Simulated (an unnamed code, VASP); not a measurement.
# InTe: VASP beside the unnamed code, part 2 of 2

Wanted: the spread between two codes on one cell, functional and k mesh. The cell is taken from a series of runs on this material, whose earlier steps may have relaxed, scaled, displaced or heated it; both programs get it as it stands.

VASP 6.6.1 and the unnamed code.

So far: The structure; VASP: zone-centre phonons, PBEsol.

## 3. The unnamed code: zone-centre phonons, PBEsol

Level of this step: the unnamed code beside VASP: Kohn-Sham DFT, plane waves, PBEsol (unnamed code).

The unnamed code runs on its PAW soft_1 files.

The same cell, functional, mesh and smearing now go to the unnamed code, which takes its cutoff from its data sets.

The input, input.yaml:

```yaml
crystal:
  lattice:
    - [0.0, 3.0783970598, 3.0783970598]
    - [3.0783970598, 0.0, 3.0783970598]
    - [3.0783970598, 3.0783970598, 0.0]
  atoms:
    - { symbol: In, position: [0.0, 0.0, 0.0] }
    - { symbol: Te, position: [0.5, 0.5, 0.5] }
kpoints:
  mp_grid: { grid: [12, 12, 12] }
hamiltonian:
  xc: pbesol
  pseudopotentials: { kind: paw, paw: { folder: soft_1 }, xc_functional: pbe }
scf:
  occupations: { method: methfessel_paxton, width: 0.2 }
output:
  eigenvalues: true
phonons:
  method: dfpt
```

The run is started by

```bash
dft run input.yaml --threads 4 --pin off --max-ram 10240MiB --backend cpu --events-out ev --progress --plain --runs-dir out
```

Numbers of over 12 decimals in the logs are rounded to 6 here.

The program printed:

```text
Engine: dft, x86_64-unknown-linux-gnu
Pseudopotentials: kind: paw
Pseudopotential: In, paw, valence charge 13, recommended cutoff 420 eV (normal), soft_1/In.paw
Pseudopotential: Te, paw, valence charge 16, recommended cutoff 420 eV (normal), soft_1/Te.paw
Functional definition: PBEsol
  exchange = pbesol_x
  correlation = pbesol_c
Crystal: 2 atoms, lattice volume = 58.345 Å³
Basis set: ecut = 420 eV, 1139 PW (Γ), exchange–correlation on 60×60×60 points (8 copies of the dense FFT grid, shifted against one another)
Bands: 19, of which v1, the nominal top of the filled ones, is band 15 counted from 1 (14 counted from 0)
Symmetry: 48 space group operations
k-points: 163 of 1728 (irreducible under 8 space group operations, time reversal used)
Non-local potential: In, projectors of the file, l = 0: 2, l = 1: 2, l = 2: 2, l = 3: 1
Non-local potential: Te, projectors of the file, l = 0: 2, l = 1: 2, l = 2: 2, l = 3: 1
PAW form: soft (Blöchl's): semilocal exchange-correlation on the pseudo side does not see the compensation charge
PAW frozen core: In, regenerated for the run's functional, and the local potential with it (the file was generated under x = pbe(κ = 0.804, μ = 0.219515), c = pbe(β = 0.066725))
PAW frozen core: Te, regenerated for the run's functional, and the local potential with it (the file was generated under x = pbe(κ = 0.804, μ = 0.219515), c = pbe(β = 0.066725))
PAW one-centre angular grid: In, 590 points (default); XC on 64 Gauss nodes
PAW one-centre angular grid: Te, 590 points (default); XC on 64 Gauss nodes
Initial density: superposition of atomic densities (chi_scale 0.1, normalization cell, long waves kept (reshape's long-wave potential 0.00 eV rms))
Initial wavefunctions: pseudopotential atomic-orbital guess
Functional: x = pbesol(κ = 0.804, μ = 0.123457), c = pbesol(β = 0.046)
SCF iter   1: F=—  HF=-12427.679247 eV  |F-HF|=—  |Δ(HF+E_count)|=         —  Δρ=1.56e-2  dr2=1.17e-1  ethr=3.10e-3  ⟨swp⟩=6.7  Hψ=16960  notcnv=0
preconditioner: auto → Kerker (q_TF=auto, 2.428 Å⁻¹)  [metal: Δε(μ)=0.136 eV  Ē_g=14.353 eV  σ=0.200 eV  W_gap=0.46  n_scr=14 (ndim 8)  ℏωp=21.2 eV  f_vac=0.000  D(μ)=0.68/eV (n_scr^D=0)]
SCF iter   2: F=—  HF=-12427.653815 eV  |F-HF|=—  |Δ(HF+E_count)|=   2.54e-2  S|Δr|=    0.00e0  Δρ=9.10e-3  dr2=3.81e-2  ethr=4.03e-4  ⟨swp⟩=1.0  Hψ=4445  notcnv=0
SCF iter   3: F=—  HF=-12427.648738 eV  |F-HF|=—  |Δ(HF+E_count)|=   5.08e-3  S|Δr|=    0.00e0  Δρ=1.71e-3  dr2=1.75e-3  ethr=1.31e-4  ⟨swp⟩=2.9  Hψ=5514  notcnv=0
SCF iter   4: F=—  HF=-12427.649026 eV  |F-HF|=—  |Δ(HF+E_count)|=   2.89e-4  S|Δr|=    0.00e0  Δρ=6.01e-4  dr2=3.14e-4  ethr=6.02e-6  ⟨swp⟩=2.0  Hψ=4447  notcnv=0
SCF iter   5: F=—  HF=-12427.649096 eV  |F-HF|=—  |Δ(HF+E_count)|=   6.95e-5  S|Δr|=    0.00e0  Δρ=1.95e-4  dr2=3.74e-5  ethr=1.08e-6  ⟨swp⟩=2.0  Hψ=4545  notcnv=0
SCF iter   6: F=—  HF=-12427.649106 eV  |F-HF|=—  |Δ(HF+E_count)|=   1.05e-5  S|Δr|=    0.00e0  Δρ=6.22e-5  dr2=3.54e-6  ethr=1.29e-7  ⟨swp⟩=2.0  Hψ=4645  notcnv=0
SCF iter   7: F=—  HF=-12427.649111 eV  |F-HF|=—  |Δ(HF+E_count)|=   5.08e-6  S|Δr|=    0.00e0  Δρ=1.54e-5  dr2=2.01e-7  ethr=1.22e-8  ⟨swp⟩=2.1  Hψ=5360  notcnv=0
SCF iter   8: F=—  HF=-12427.649108 eV  |F-HF|=—  |Δ(HF+E_count)|=   3.77e-6  S|Δr|=    0.00e0  Δρ=2.95e-6  dr2=3.09e-9  ethr=6.95e-10  ⟨swp⟩=2.0  Hψ=5476  notcnv=0
SCF iter   9: F=—  HF=-12427.649108 eV  |F-HF|=—  |Δ(HF+E_count)|=   2.23e-9  S|Δr|=    0.00e0  Δρ=5.55e-7  dr2=1.80e-10  ethr=1.07e-11  ⟨swp⟩=2.0  Hψ=5506  notcnv=0
SCF iter  10: F=-12427.649108 eV  HF=-12427.649108 eV  |F-HF|=0.00e0  |Δ(HF+E_count)|=  4.37e-11  S|Δr|=    0.00e0  Δρ=1.14e-7  dr2=7.63e-12  ethr=1.00e-12  ⟨swp⟩=5.5  Hψ=17531  notcnv=0
SCF 1 converged in 10 iterations: F = -12427.649108 eV  dr2 = 7.63e-12
  greatest PAW one-centre occupation: 0.998 electrons in one spin orbital (limit 2), on the Te atom at site 1 (counted from 0), in its partial waves of l = 2
DFPT response loops at Γ: preconditioner auto → Kerker (q_TF=auto, 2.428 Å⁻¹) (partly filled bands, converged f_vac=0.004); β = 1.00, the filter's whole step (`scf.mixing.beta` (0.50) is not read by the response loops under this deck's `scf.mixing.preconditioner`; to damp them name `kerker` or `kerker_dos`, under which they read `scf.mixing.beta`, and type it under 1.00, their step now; both keys bind the ground state too); Broyden in place of MSR1
SCF converged after 10 iterations
Stability not checked: this state was not tested for a lower state beside it, because cold or Methfessel-Paxton smearing, or corrected tetrahedra, fill the levels in a way that the test cannot read (fill_not_monotonic; see scf.lower_state_search)
Free energy (F): -12427.649108 eV
Harris-Foulkes:  -12427.649108 eV  (|F-HF|=0.00e0)
Internal energy: -12427.650268 eV  (E = F + TS)
E sigma→0 (E₀):  -12427.649398 eV
Entropy (-TS):   0.001161 eV (0.580 meV/atom)
Fermi energy:    9.755181 eV
Step filling:    the computed levels leave a gap of 0.0184 eV = 0.1 smearing widths at the electron count; against every level under it full and every level over it empty, smearing changes F+E_penalty+E_count by -0.755 meV and its σ→0 estimate by -1.045 meV
--- Per-component energies (eV) ---
  E_band       = -278.769497
  E_kinetic    = 390.033646
  E_local      = -2622.574873  (includes V_loc(G=0)·N_el)
  E_nonlocal   = 396.852950
  E_hartree    = 1210.013667
  E_xc         = -264.008701
  E_vxc        = -192.438168  (∫ρ·V_xc dr)
  E_paw        = -8729.775154  (= ΣΔE_a)
  E_vpaw       = -670.670452  (= ΣTr[D̂ρ^β])
  E_aug_tail   = 0.000211  (compensation charges beyond the density's cutoff)
  E_ewald      = -2808.802728
  E_core_change = 0.610715  (= ΣΔE_core)
  E_smearing   = 0.001161  (= −TS)
  E_closure    = 0.000000  (closes the sum)
  Σ components = -12427.649108   (vs F -12427.649108, Δ=0.00e0)
--- Band table (eV; the first three rows and the last of 163) ---
  k-point 0: bands = [... 11 lower, 7.5348, 8.1676, 8.1676, 8.1676, 15.0954, 15.0954, 15.0954, 15.3353]
  k-point 1: bands = [... 11 lower, 6.6854, 8.1762, 8.1762, 8.9357, 14.4525, 14.5967, 14.5967, 15.4310]
  k-point 2: bands = [... 11 lower, 5.5849, 8.2048, 8.2048, 9.7741, 13.6379, 13.7634, 13.7634, 15.4288]
  k-point 162: bands = [... 11 lower, 4.2770, 5.3294, 5.3294, 10.1316, 12.3522, 15.0578, 15.0578, 17.9278]
--- Phonons (Γ-DFPT): 2 representative perturbations + reference, on 163 of 1728 k-points (Σ response iterations 6) ---
  k mesh reduced under 8 symmetry operations, with k and −k counted as one. Each operation leaves every solved perturbation unchanged. A smaller set is not used because it would not reduce the number of displacements times k-points to solve
  ASR residual: 8.032e-5 → 0.000e0 eV/Å²; symmetrization residual: 1.222e-5 eV/Å²
  ASR residual per site (eV/Å²): 8.03e-5 3.82e-5
  Γ frequencies (cm⁻¹): 0.00 0.00 0.00 91.42 91.42 91.42
  non-analytic LO–TO correction: not included (Born effective charges unavailable; polar crystals: no LO–TO splitting at Γ)
```

Elapsed: 9.9 s, on 4 threads of Intel Xeon Platinum 8488C (Sapphire Rapids), shared host; peak memory 0.85 GiB.

The column dr2 measures how far the density is from self-consistency, as an energy; F and HF (Harris–Foulkes) agree once it is small.

## 4. Comparison

Known differences besides the potentials themselves: the data sets hold 29 valence electrons in the unnamed code (on its PAW soft_1 files) and 19 in VASP; the cutoff is 420 eV in the unnamed code and 500 eV in VASP; the unnamed code makes its cores anew for this functional, VASP keeps those of its PBE data sets. Total energies have different zeros and are not compared.

Both answers:

| quantity | unnamed code | VASP | difference |
| --- | --- | --- | --- |
| optical mode 1 to 3 (cm⁻¹) | 91.4 | 92.1 | -0.76 % |

Modes are paired by rising frequency, not by their patterns, so a pair may set unlike modes beside each other; they are those without the splitting of longitudinal modes.

## 5. Results

- r.m.s. difference of the optical zone-centre modes, each program's sorted by frequency (zone-centre phonons, PBEsol): 0.70 cm⁻¹
- difference in optical mode 1 to 3 (zone-centre phonons, PBEsol): -0.8 %

The r.m.s. difference of the optical zone-centre modes, each program's sorted by frequency is 0.70 cm⁻¹ (zone-centre phonons, PBEsol). The data sets hold unlike numbers of valence electrons (29 in the unnamed code and 19 in VASP), so part of the differences may come from the potentials. Among the rows given in per cent, the largest difference of the zone-centre phonons, PBEsol pair is in optical mode 1 to 3, -0.8 %. 1 further pair of this series is not shown here. How closely two codes agree says nothing of how well the functional describes the real material.

[Lines on the potential files, build, host, timing and source positions are cut from VASP's logs without a mark.]

[Logs are printed without paths, hosts, clocks, repeated set-up lines and the standing remarks that a program may print on its own settings, such as how far it seeks lower states.]

[Hosts, paths, dates, database ids (printed as entryN), source tags and the programs' standing remarks are cut or masked in the printed files.]

[VASP runs that did not converge can be left out without a line of their own.]
